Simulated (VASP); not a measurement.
# FeP: structure and properties in VASP

What structure and properties does rev-vdW-DF2 + U give FeP, and how near are they to the measured ones? The steps: relaxing cell and atoms (rev-vdW-DF2 + U), second relaxation and single point with fields (rev-vdW-DF2 + U). The start is a cell from a database of measured crystal structures.

Main program and level: VASP 6.6.1; rev-vdW-DF2, DFT+U (Fe d 3 eV), spin-polarised from a ferromagnetic start; plane waves and PAW (Fe, P).

Experimental background.

For FeP, orthorhombic MnP-type (earlier literature study, 300 K), “Frustration model and spin excitations in the helimagnet FeP” (2022, arxiv:2201.10358) quotes earlier work: lattice constant a (a, Pnma setting) 5.197 Å [literature value quoted in the introduction; room temperature]; lattice constant b (b, Pnma setting) 3.099 Å [literature value quoted in the introduction; room temperature]; lattice constant c (c, Pnma setting) 5.794 Å [literature value quoted in the introduction; room temperature].

**1. Set-up**

Before any relaxation, the start is as follows. The structure is orthorhombic, space group Pnma (No. 62). The conventional cell has a = 5.187 Å, b = 3.093 Å, c = 5.793 Å, α = 90.00°, β = 90.00°, γ = 90.00°. Nearest to Fe lie 6 P at 2.26 to 2.35 Å. Nearest to P lie 6 Fe at 2.26 to 2.35 Å. Farther neighbours are not listed.

**2. Relaxing cell and atoms (rev-vdW-DF2 + U)**

Properties are meant for the cell that this level of theory prefers, so cell and atoms are relaxed first (ISIF = 3) until forces and stress are small; EDIFFG sets the threshold. rev-vdW-DF2 revises the exchange of vdW-DF2 for solids. LUSE_VDW switches on a nonlocal correlation term for dispersion. A Hubbard U penalises fractional filling of the localised shell, which semilocal functionals favour.

File INCAR:

```
SYSTEM = FeP
PREC = Accurate
ENCUT = 400
EDIFF = 1E-06
NELM = 100
ISMEAR = 0
SIGMA = 0.05
LREAL = .FALSE.
ALGO = Normal
GGA = MK
AGGAC = 0
LUSE_VDW = .TRUE.
PARAM1 = 0.1234
PARAM2 = 0.711357
ZAB_VDW = -1.8867
LASPH = .TRUE.
NBANDS = 45
ISPIN = 2
MAGMOM = 3 3 3 3 0 0 0 0
LDAU = .TRUE.
LDAUTYPE = 2
LDAUL = 2 -1
LDAUU = 3 0
LDAUJ = 0 0
LDAUPRINT = 1
LMAXMIX = 4
LORBIT = 11
LWAVE = .FALSE.
LCHARG = .FALSE.
KPAR = 4
IBRION = 2
NSW = 60
ISIF = 3
EDIFFG = -0.01
```

File POSCAR:

```
FeP
1.0
    5.1870000000      0.0000000000      0.0000000000
    0.0000000000      3.0930000000      0.0000000000
    0.0000000000      0.0000000000      5.7930000000
Fe P
4 4
Direct
    0.9950000000      0.7500000000      0.2000000000
    0.0050000000      0.2500000000      0.8000000000
    0.5050000000      0.2500000000      0.7000000000
    0.4950000000      0.7500000000      0.3000000000
    0.8100000000      0.7500000000      0.5700000000
    0.1900000000      0.2500000000      0.4300000000
    0.6900000000      0.2500000000      0.0700000000
    0.3100000000      0.7500000000      0.9300000000
```

File KPOINTS:

```
Automatic mesh
0
Gamma
4 6 4
0 0 0
```

PAW data sets: Fe and P (PBE family, release 64).

Started as:

```console
> mpirun -np 4 vasp_std
```

The log of the run:

```text
[banner, memory and clock lines left out]
running    4 mpi-ranks, on    1 nodes
 distrk:  each k-point on    1 cores,    4 groups
 distr:  one band on    1 cores,    1 groups

 POSCAR found type information on POSCAR FeP
 POSCAR found :  2 types and       8 ions
|                                                                             |
|               ----> ADVICE to this user running VASP <----                  |
|                                                                             |
|     You have switched on vdW-DFT.                                           |
|     This routine was written and supplied by Jiri Klimes. We recommend      |
|     that you carefully read and cite the following publications:            |
|       J. Klimes, D.R. Bowler, A. Michelides                                 |
|          J. Phys.: Cond Matt. 22 022201 (2010)                              |
|       J. Klimes, D.R. Bowler, A. Michelides                                 |
|          Phys. Rev. B. 83, 195131 (2011)                                    |
|     and references therein.                                                 |
|                                                                             |

|                                                                             |
|               ----> ADVICE to this user running VASP <----                  |
|                                                                             |
|     You enforced a specific xc type in the INCAR file but a different       |
|     [... a line on the potential file left out ...]
|     I HOPE YOU KNOW WHAT YOU ARE DOING!                                     |
|                                                                             |

 LDA part: xc-table for (Slater+PW92), standard interpolation
 POSCAR, INCAR and KPOINTS ok, starting setup
 FFT: planning ... GRIDC
 FFT: planning ... GRID_SOFT
 FFT: planning ... GRID
 WAVECAR not read
 entering main loop
       N       E                     dE             d eps       ncg     rms          rms(c)
DAV:   1     0.390591546569E+03    0.39059E+03   -0.17972E+04  6480   0.108E+03
DAV:   2    -0.185173075628E+01   -0.39244E+03   -0.36577E+03  6525   0.286E+02
DAV:   3    -0.372431031456E+02   -0.35391E+02   -0.33069E+02  7275   0.997E+01
DAV:   4    -0.387305512277E+02   -0.14874E+01   -0.14677E+01  8425   0.199E+01
DAV:   5    -0.387768524483E+02   -0.46301E-01   -0.46245E-01  8174   0.324E+00    0.342E+01
DAV:   6    -0.414597540134E+02   -0.26829E+01   -0.50006E+01  8382   0.992E+01    0.285E+01
DAV:   7    -0.340550992836E+02    0.74047E+01   -0.24976E+01  7607   0.759E+01    0.114E+01
DAV:   8    -0.342593279796E+02   -0.20423E+00   -0.23535E+00  8384   0.725E+00    0.490E+00
DAV:   9    -0.342877032809E+02   -0.28375E-01   -0.21354E-01  8752   0.487E+00    0.182E+00
DAV:  10    -0.343470294244E+02   -0.59326E-01   -0.64472E-02  9631   0.256E+00    0.157E+00
DAV:  11    -0.343865244788E+02   -0.39495E-01   -0.49446E-02 10237   0.218E+00    0.630E-01
DAV:  12    -0.343923002910E+02   -0.57758E-02   -0.26045E-02  8855   0.112E+00    0.299E-01
DAV:  13    -0.343934968679E+02   -0.11966E-02   -0.29179E-03  8698   0.453E-01    0.151E-01
DAV:  14    -0.343939055134E+02   -0.40865E-03   -0.50099E-04  8135   0.179E-01    0.676E-02
DAV:  15    -0.343940517958E+02   -0.14628E-03   -0.15352E-04  8278   0.929E-02    0.400E-02
DAV:  16    -0.343941019848E+02   -0.50189E-04   -0.57530E-05  8177   0.559E-02    0.236E-02
DAV:  17    -0.343941332473E+02   -0.31263E-04   -0.31196E-05  8953   0.420E-02    0.168E-02
DAV:  18    -0.343941444993E+02   -0.11252E-04   -0.16542E-05  8123   0.338E-02    0.111E-02
DAV:  19    -0.343941500544E+02   -0.55551E-05   -0.94559E-06  7002   0.260E-02    0.832E-03
DAV:  20    -0.343941535479E+02   -0.34935E-05   -0.63183E-06  6871   0.256E-02    0.621E-03
DAV:  21    -0.343941553683E+02   -0.18204E-05   -0.84113E-06  7359   0.320E-02    0.461E-03
DAV:  22    -0.343941554348E+02   -0.66480E-07   -0.82390E-06  7108   0.207E-02
   1 F= -.34394155E+02 E0= -.34392801E+02  d E =-.343942E+02  mag=     3.9350
 curvature:   0.00 expect dE= 0.000E+00 dE for cont linesearch  0.000E+00
 trial: gam= 0.00000 g(F)=  0.648E-01 g(S)=  0.196E+00 ort = 0.000E+00 (trialstep = 0.100E+01)
 search vector abs. value=  0.261E+00
 bond charge predicted
       N       E                     dE             d eps       ncg     rms          rms(c)
DAV:   1    -0.354258839640E+02   -0.10317E+01   -0.27478E+01  8244   0.423E+01    0.106E+01
DAV:   2    -0.356458351453E+02   -0.21995E+00   -0.71271E+00  7885   0.386E+01    0.905E+00
DAV:   3    -0.345440185696E+02    0.11018E+01   -0.24665E+00  7666   0.257E+01    0.264E+00
DAV:   4    -0.345201940958E+02    0.23824E-01   -0.33070E-01  9122   0.330E+00    0.141E+00
DAV:   5    -0.345316371009E+02   -0.11443E-01   -0.27338E-02  9074   0.164E+00    0.116E+00
DAV:   6    -0.345459716249E+02   -0.14335E-01   -0.10194E-02  9002   0.738E-01    0.110E+00
DAV:   7    -0.345710996151E+02   -0.25128E-01   -0.15697E-02 11034   0.104E+00    0.998E-01
DAV:   8    -0.346006331891E+02   -0.29534E-01   -0.10456E-01 10955   0.290E+00    0.589E-01
DAV:   9    -0.346082163748E+02   -0.75832E-02   -0.16263E-02  9229   0.122E+00    0.303E-01
DAV:  10    -0.346085280526E+02   -0.31168E-03   -0.39819E-03  9824   0.552E-01    0.267E-01
DAV:  11    -0.346103778609E+02   -0.18498E-02   -0.16254E-03  8706   0.409E-01    0.184E-01
DAV:  12    -0.346115333125E+02   -0.11555E-02   -0.20077E-03 10775   0.434E-01    0.403E-02
DAV:  13    -0.346116402192E+02   -0.10691E-03   -0.45521E-04  8079   0.155E-01    0.310E-02
DAV:  14    -0.346116633792E+02   -0.23160E-04   -0.41337E-05  8901   0.464E-02    0.210E-02
DAV:  15    -0.346116686111E+02   -0.52318E-05   -0.16342E-05  7360   0.276E-02    0.190E-02
DAV:  16    -0.346116798505E+02   -0.11239E-04   -0.11886E-05  7048   0.339E-02    0.484E-03
DAV:  17    -0.346116813609E+02   -0.15104E-05   -0.45692E-06  5459   0.151E-02    0.305E-03
DAV:  18    -0.346116813231E+02    0.37786E-07   -0.62337E-07  3468   0.503E-03
   2 F= -.34611681E+02 E0= -.34609898E+02  d E =-.217526E+00  mag=     2.3068
[... from here on, the cycles between the ionic steps are left out ...]
   3 F= -.34624642E+02 E0= -.34622826E+02  d E =-.230486E+00  mag=     2.3015
   4 F= -.34632813E+02 E0= -.34630968E+02  d E =-.238658E+00  mag=     2.2946
   5 F= -.34633002E+02 E0= -.34631154E+02  d E =-.238846E+00  mag=     2.2947
   6 F= -.34643987E+02 E0= -.34642865E+02  d E =-.109857E-01  mag=     2.0933
   7 F= -.34644266E+02 E0= -.34643122E+02  d E =-.112645E-01  mag=     2.1050
   8 F= -.34652609E+02 E0= -.34651644E+02  d E =-.834318E-02  mag=     2.0318
   9 F= -.34652619E+02 E0= -.34651656E+02  d E =-.835232E-02  mag=     2.0312
  10 F= -.34654263E+02 E0= -.34653211E+02  d E =-.164426E-02  mag=     2.0424
  11 F= -.34654258E+02 E0= -.34653199E+02  d E =-.163971E-02  mag=     2.0436
  12 F= -.34654263E+02 E0= -.34653207E+02  d E =-.164405E-02  mag=     2.0432
  13 F= -.34654625E+02 E0= -.34653565E+02  d E =-.362532E-03  mag=     2.0389
  14 F= -.34654627E+02 E0= -.34653566E+02  d E =-.364528E-03  mag=     2.0391
  15 F= -.34654666E+02 E0= -.34653640E+02  d E =-.389437E-04  mag=     2.0324
  16 F= -.34654672E+02 E0= -.34653632E+02  d E =-.450032E-04  mag=     2.0350
 curvature:  -0.05 expect dE=-0.971E-05 dE for cont linesearch -0.619E-07
 trial: gam= 0.69682 g(F)=  0.473E-04 g(S)=  0.151E-03 ort = 0.178E-04 (trialstep = 0.527E+00)
 search vector abs. value=  0.344E-03
 bond charge predicted
       N       E                     dE             d eps       ncg     rms          rms(c)
DAV:   1    -0.346548023092E+02   -0.12985E-03   -0.12898E-02  6968   0.544E-01    0.904E-02
DAV:   2    -0.346548031410E+02   -0.83182E-06   -0.59065E-04  9343   0.290E-01    0.636E-02
DAV:   3    -0.346547511209E+02    0.52020E-04   -0.15938E-04  8042   0.189E-01    0.324E-02
DAV:   4    -0.346547421810E+02    0.89399E-05   -0.26500E-05  9386   0.452E-02    0.101E-02
DAV:   5    -0.346547407161E+02    0.14648E-05   -0.24785E-06  5286   0.113E-02    0.457E-03
DAV:   6    -0.346547410566E+02   -0.34042E-06   -0.62717E-07  3435   0.649E-03
  17 F= -.34654741E+02 E0= -.34653722E+02  d E =-.689767E-04  mag=     2.0314
 trial-energy change:   -0.000069  1 .order   -0.000070   -0.000111   -0.000029
 step:   0.7160(harm=  0.7160)  dis= 0.00079  next Energy=   -34.654747 (dE=-0.753E-04)
 reached required accuracy - stopping structural energy minimisation
```

The job ended after 13 min (4 MPI ranks of AMD EPYC 7R43, shared host; peak memory 1.8 GiB; 54 min of CPU time).

The logs omit lines about the potential files and the build; timing stands in the text.

(Part 1 of 4 ends here.)

[Lines on the potential files, build, host, timing and source positions are cut from VASP's logs without a mark.]

[Logs are printed without paths, hosts, clocks, repeated set-up lines and the standing remarks that a program may print on its own settings, such as how far it seeks lower states.]

[Hosts, paths, dates, database ids (printed as entryN), source tags and the programs' standing remarks are cut or masked in the printed files.]

[A measured line is paired with the nearest computed mode of its activity, which favours agreement.]

[In band tables of VASP the shares of atoms and orbitals are scaled to a sum of 1 inside the atoms' spheres.]
